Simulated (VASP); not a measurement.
# MnPbO3 (Pm-3m) in VASP: single point with PBEsol+U

Aim: the single point of MnPbO3 with PBEsol+U.

Program: VASP 6.6.1. These are calculated values, not measurements. Logs are shortened: lines on timing, memory, paths and dates and some standing lists are left out, and cuts for length are marked.

### 1 The cell of the first run

It takes space group Pm-3m (No. 221, cubic). The conventional cell has a = 3.915 Å, b = 3.915 Å, c = 3.915 Å, α = 90.00°, β = 90.00°, γ = 90.00°. Within 2.6 Å of Mn (site symmetry m-3m) lie 6 O at 1.96 Å. Pb (site symmetry m-3m) has 12 O at 2.77 Å and 8 Mn at 3.39 Å within 3.6 Å. O (site symmetry 4/mmm) has 2 Mn at 1.96 Å within 2.6 Å.

### 2 Single point, PBEsol+U, collinear spin, ferromagnetic start

The input, INCAR:

```
SYSTEM = MnPbO3
  ALGO = Normal
  EDIFF = 1E-6
  ENCUT = 700
  GGA = PS
  GGA_COMPAT = .FALSE.
  ISIF = 2
  ISMEAR = 0
  ISPIN = 2
  LASPH = .TRUE.
  LCHARG = .FALSE.
  LDAU = .TRUE.
  LDAUJ = 0 0 0
  LDAUL = 2 -1 -1
  LDAUPRINT = 1
  LDAUTYPE = 2
  LDAUU = 6 0 0
  LMAXMIX = 4
  LORBIT = 11
  LREAL = .FALSE.
  LWAVE = .FALSE.
  MAGMOM = 2.8 0 0 0 0
  NBANDS = 36
  NELM = 200
  PREC = Accurate
  SIGMA = 0.1
```

The input, KPOINTS:

```
k-points
0
G
  7 7 7
  0 0 0
```

The input, POSCAR:

```
MnPbO3
1.0
    3.9146330000      0.0000000000      0.0000000000
    0.0000000000      3.9146330000      0.0000000000
    0.0000000000      0.0000000000      3.9146330000
Mn Pb O
1 1 3
Direct
    0.5000000000      0.5000000000      0.5000000000
    0.0000000000      0.0000000000      0.0000000000
    0.0000000000      0.5000000000      0.5000000000
    0.5000000000      0.0000000000      0.5000000000
    0.5000000000      0.5000000000      0.0000000000
```

Potentials or basis: VASP PAW PBE potentials, release 64 (Mn_sv, Pb_d, O).

Run with:

```
> cat potpaw_PBE.64/Mn_sv/POTCAR potpaw_PBE.64/Pb_d/POTCAR potpaw_PBE.64/O/POTCAR > POTCAR
> mpirun -np 1 vasp_std > vasp.out
```

OUTCAR:

```text
SYSTEM = MnPbO3
   EDIFF = 1E-6
   ENCUT = 700
   GGA = PS
   ISIF = 2
   ISMEAR = 0
   ISPIN = 2
   LASPH = .TRUE.
   LORBIT = 11
   LREAL = .FALSE.
   NELM = 200
   PREC = Accurate

 ion  position               nearest neighbor table
   1  0.500  0.500  0.500-   3 1.96   4 1.96   5 1.96   5 1.96   4 1.96   3 1.96   2 3.39   2 3.39
                             2 3.39   2 3.39   2 3.39   2 3.39   2 3.39   2 3.39
   2  0.000  0.000  0.000-   3 2.77   4 2.77   5 2.77   3 2.77   4 2.77   3 2.77   5 2.77   3 2.77
                             4 2.77   5 2.77   4 2.77   5 2.77   1 3.39   1 3.39   1 3.39   1 3.39
   3  0.000  0.500  0.500-   1 1.96   1 1.96   2 2.77   2 2.77   2 2.77   2 2.77
   4  0.500  0.000  0.500-   1 1.96   1 1.96   2 2.77   2 2.77   2 2.77   2 2.77
   5  0.500  0.500  0.000-   1 1.96   1 1.96   2 2.77   2 2.77   2 2.77   2 2.77

  LATTYP: Found a simple cubic cell.
 ALAT       =     3.9146330000

  Lattice vectors:

 A1 = (   3.9146330000,   0.0000000000,   0.0000000000)
 A2 = (   0.0000000000,   3.9146330000,   0.0000000000)
 A3 = (   0.0000000000,   0.0000000000,   3.9146330000)

Analysis of symmetry for initial positions (statically):
=====================================================================
 Subroutine PRICEL returns:
 Original cell was already a primitive cell.

 Routine SETGRP: Setting up the symmetry group for a
 simple cubic supercell.

 Subroutine GETGRP returns: Found 48 space group operations
 (whereof 48 operations were pure point group operations)
 out of a pool of 48 trial point group operations.

The static configuration has the point symmetry O_h .

Analysis of symmetry for dynamics (positions and initial velocities):
=====================================================================
 Subroutine PRICEL returns:
 Original cell was already a primitive cell.

 Routine SETGRP: Setting up the symmetry group for a
 simple cubic supercell.

 Subroutine GETGRP returns: Found 48 space group operations
 (whereof 48 operations were pure point group operations)
 out of a pool of 48 trial point group operations.

The dynamic configuration has the point symmetry O_h .

Analysis of structural, dynamic, and magnetic symmetry:
=====================================================================
 Subroutine PRICEL returns:
 Original cell was already a primitive cell.

 Routine SETGRP: Setting up the symmetry group for a
 simple cubic supercell.

 Subroutine GETGRP returns: Found 48 space group operations
 (whereof 48 operations were pure point group operations)
[... 177 lines left out ...]
  o =  0.9362  v =  0.0000 -0.9998  0.0000 -0.0179 -0.0000  0.0000  0.0000  0.0000  0.0000  0.0000      0.0000  0.0000  0.0000  0.0000  0.0000  0.0000  0.0000  0.0000  0.0000  0.0000

 number of electron      47.0000004 magnetization       3.0139635

 Free energy of the ion-electron system (eV)
  ---------------------------------------------------
  ext. energy  EPLUGINS =         0.00000000
  ---------------------------------------------------
  free energy    TOTEN  =       -32.65542870 eV

  energy without entropy =      -32.64637740  energy(sigma->0) =      -32.65090305

 E-fermi :   6.3384     XC(G=0): -11.9585

 val. band max:        6.3106268359   @ k =   0.1429   0.0000   0.0000
 cond. band min:       6.3567488702   @ k =   0.2857   0.2857   0.1429
 fundamental gap:      0.0461220343
 Fermi energy:         6.3383904915

 spin component 1

 k-point     1 :       0.0000    0.0000    0.0000
  band No.  band energies     occupation
      1     -75.1304      1.00000
      2     -43.9296      1.00000
      3     -43.9296      1.00000
      4     -43.9296      1.00000
      5     -11.6974      1.00000
      6     -10.2261      1.00000
[... 749 lines left out ...]
     34      21.1276      0.00000
     35      23.8952      0.00000
 Fermi energy:         6.3383904915

 spin component 2

 k-point     1 :       0.0000    0.0000    0.0000
  band No.  band energies     occupation
      1     -71.0641      1.00000
      2     -39.9426      1.00000
      3     -39.9426      1.00000
      4     -39.9426      1.00000
      5     -11.9136      1.00000
      6     -10.3815      1.00000
[... 749 lines left out ...]
     34      21.3004      0.00000
     35      24.0411      0.00000
 [bands above 35 left out]

------------------------ aborting loop because EDIFF is reached ----------------------------------------

  FORCE on cell =-STRESS in cart. coord.  units (eV):
  Direction    XX          YY          ZZ          XY          YZ          ZX
  --------------------------------------------------------------------------------------
  -------------------------------------------------------------------------------------
  Total       -2.2819943     -2.2819943     -2.2819943     -0.0000000     -0.0000000      0.0000000
  in kB      -60.9469495    -60.9469495    -60.9469495     -0.0000000     -0.0000000      0.0000000
  external PRESSURE =     -60.9469495 kB  Pullay stress =       0.0000000 kB

 VOLUME and BASIS-vectors are now :
 -----------------------------------------------------------------------------
  energy-cutoff  :      700.00
  volume of cell :       59.99
      direct lattice vectors                 reciprocal lattice vectors
     3.914633000  0.000000000  0.000000000     0.255451788  0.000000000  0.000000000
     0.000000000  3.914633000  0.000000000     0.000000000  0.255451788  0.000000000
     0.000000000  0.000000000  3.914633000     0.000000000  0.000000000  0.255451788

 POSITION                                       TOTAL-FORCE (eV/Angst)
 -----------------------------------------------------------------------------------
      1.95732      1.95732      1.95732         0.000000      0.000000      0.000000
      0.00000      0.00000      0.00000         0.000000      0.000000      0.000000
      0.00000      1.95732      1.95732         0.000000      0.000000      0.000000
      1.95732      0.00000      1.95732         0.000000      0.000000      0.000000
      1.95732      1.95732      0.00000         0.000000      0.000000      0.000000
 -----------------------------------------------------------------------------------
    total drift:                                0.000000      0.000000      0.000000

  FREE ENERGIE OF THE ION-ELECTRON SYSTEM (eV)
  ---------------------------------------------------
  free  energy   TOTEN  =       -32.6554286991 eV

  energy  without entropy=      -32.6463773980  energy(sigma->0) =      -32.65090305

 total charge

# of ion       s       p       d       tot
------------------------------------------
    1        2.178   6.079   4.444  12.701
    2        1.464   0.374   9.865  11.703
    3        1.566   3.384   0.000   4.950
    4        1.566   3.384   0.000   4.950
    5        1.566   3.384   0.000   4.950
--------------------------------------------------
tot          8.339  16.605  14.309  39.253

 magnetization (x)

# of ion       s       p       d       tot
------------------------------------------
    1        0.015   0.009   3.556   3.581
    2       -0.070   0.019  -0.000  -0.052
    3        0.001  -0.193   0.000  -0.191
    4        0.001  -0.193   0.000  -0.191
    5        0.001  -0.193   0.000  -0.191
--------------------------------------------------
tot         -0.051  -0.550   3.556   2.955
```

stdout:

```text
POSCAR found type information on POSCAR MnPbO
 POSCAR found :  3 types and       5 ions
 scaLAPACK will be used
 -----------------------------------------------------------------------------
|                                                                             |
|                                                                             |
|     You enforced a specific xc type in the INCAR file but a different       |
|     I HOPE YOU KNOW WHAT YOU ARE DOING!                                     |
|                                                                             |
 -----------------------------------------------------------------------------

 LDA part: xc-table for (Slater+PW92), standard interpolation
 POSCAR, INCAR and KPOINTS ok, starting setup
 FFT: planning ... GRIDC
 FFT: planning ... GRID_SOFT
 FFT: planning ... GRID
 WAVECAR not read
 entering main loop
```

It took 2 min on 1 thread of Intel Xeon Platinum 8488C (Sapphire Rapids), shared host; peak memory 0.31 GiB.

Results:

| Item | Value |
| --- | --- |
| Free energy | -32.6554 eV |
| Pressure | -6.1 GPa |
| Band gap on the k mesh | zero (filled and empty bands overlap) |
| Net moment | 3.01 μB per cell |
| Site moments | Mn +3.58; Pb -0.05; O -0.19 μB |
| Valence electrons inside the program's atomic spheres | Mn 12.70; Pb 11.70; O 4.95 |

Levels at points of the mesh, in eV from the Fermi level:
Spin up:
| k point | band 21 | band 22 | band 23 | band 24 | band 25 | band 26 | band 27 | band 28 | band 29 | band 30 |
| --- | --- | --- | --- | --- | --- | --- | --- | --- | --- | --- |
| (0.00, 0.00, 0.00) | -1.58 | -1.21 | -1.21 | -1.21 | -0.90 | -0.90 | -0.90 | 7.95 | 7.95 | 7.95 |
Spin down:
```
           k point  band 18  band 19  band 20  band 21  band 22  band 23  band 24  band 25  band 26  band 27
(0.00, 0.00, 0.00)    -1.40    -1.40    -1.27    -1.27    -1.27     3.35     3.35     3.35     4.03     4.03
```

Eigenvalues of the final occupation matrices:
```tsv
site	spin	trace	eigenvalues
site 1 d	1	4.02	0.60 0.60 0.94 0.94 0.94
site 1 d	2	0.45	0.05 0.05 0.05 0.15 0.15
```

Caveat: the cell stands under tension; the PAW data sets were made with another functional, which shifts forces and pressure a little; spin-orbit coupling is left out, which moves the levels of the heavy elements; a cell with one magnetic atom can't hold antiferromagnetic order, which such compounds often take.

The gap in the log of VASP goes by the Fermi energy; the results here count the filled bands.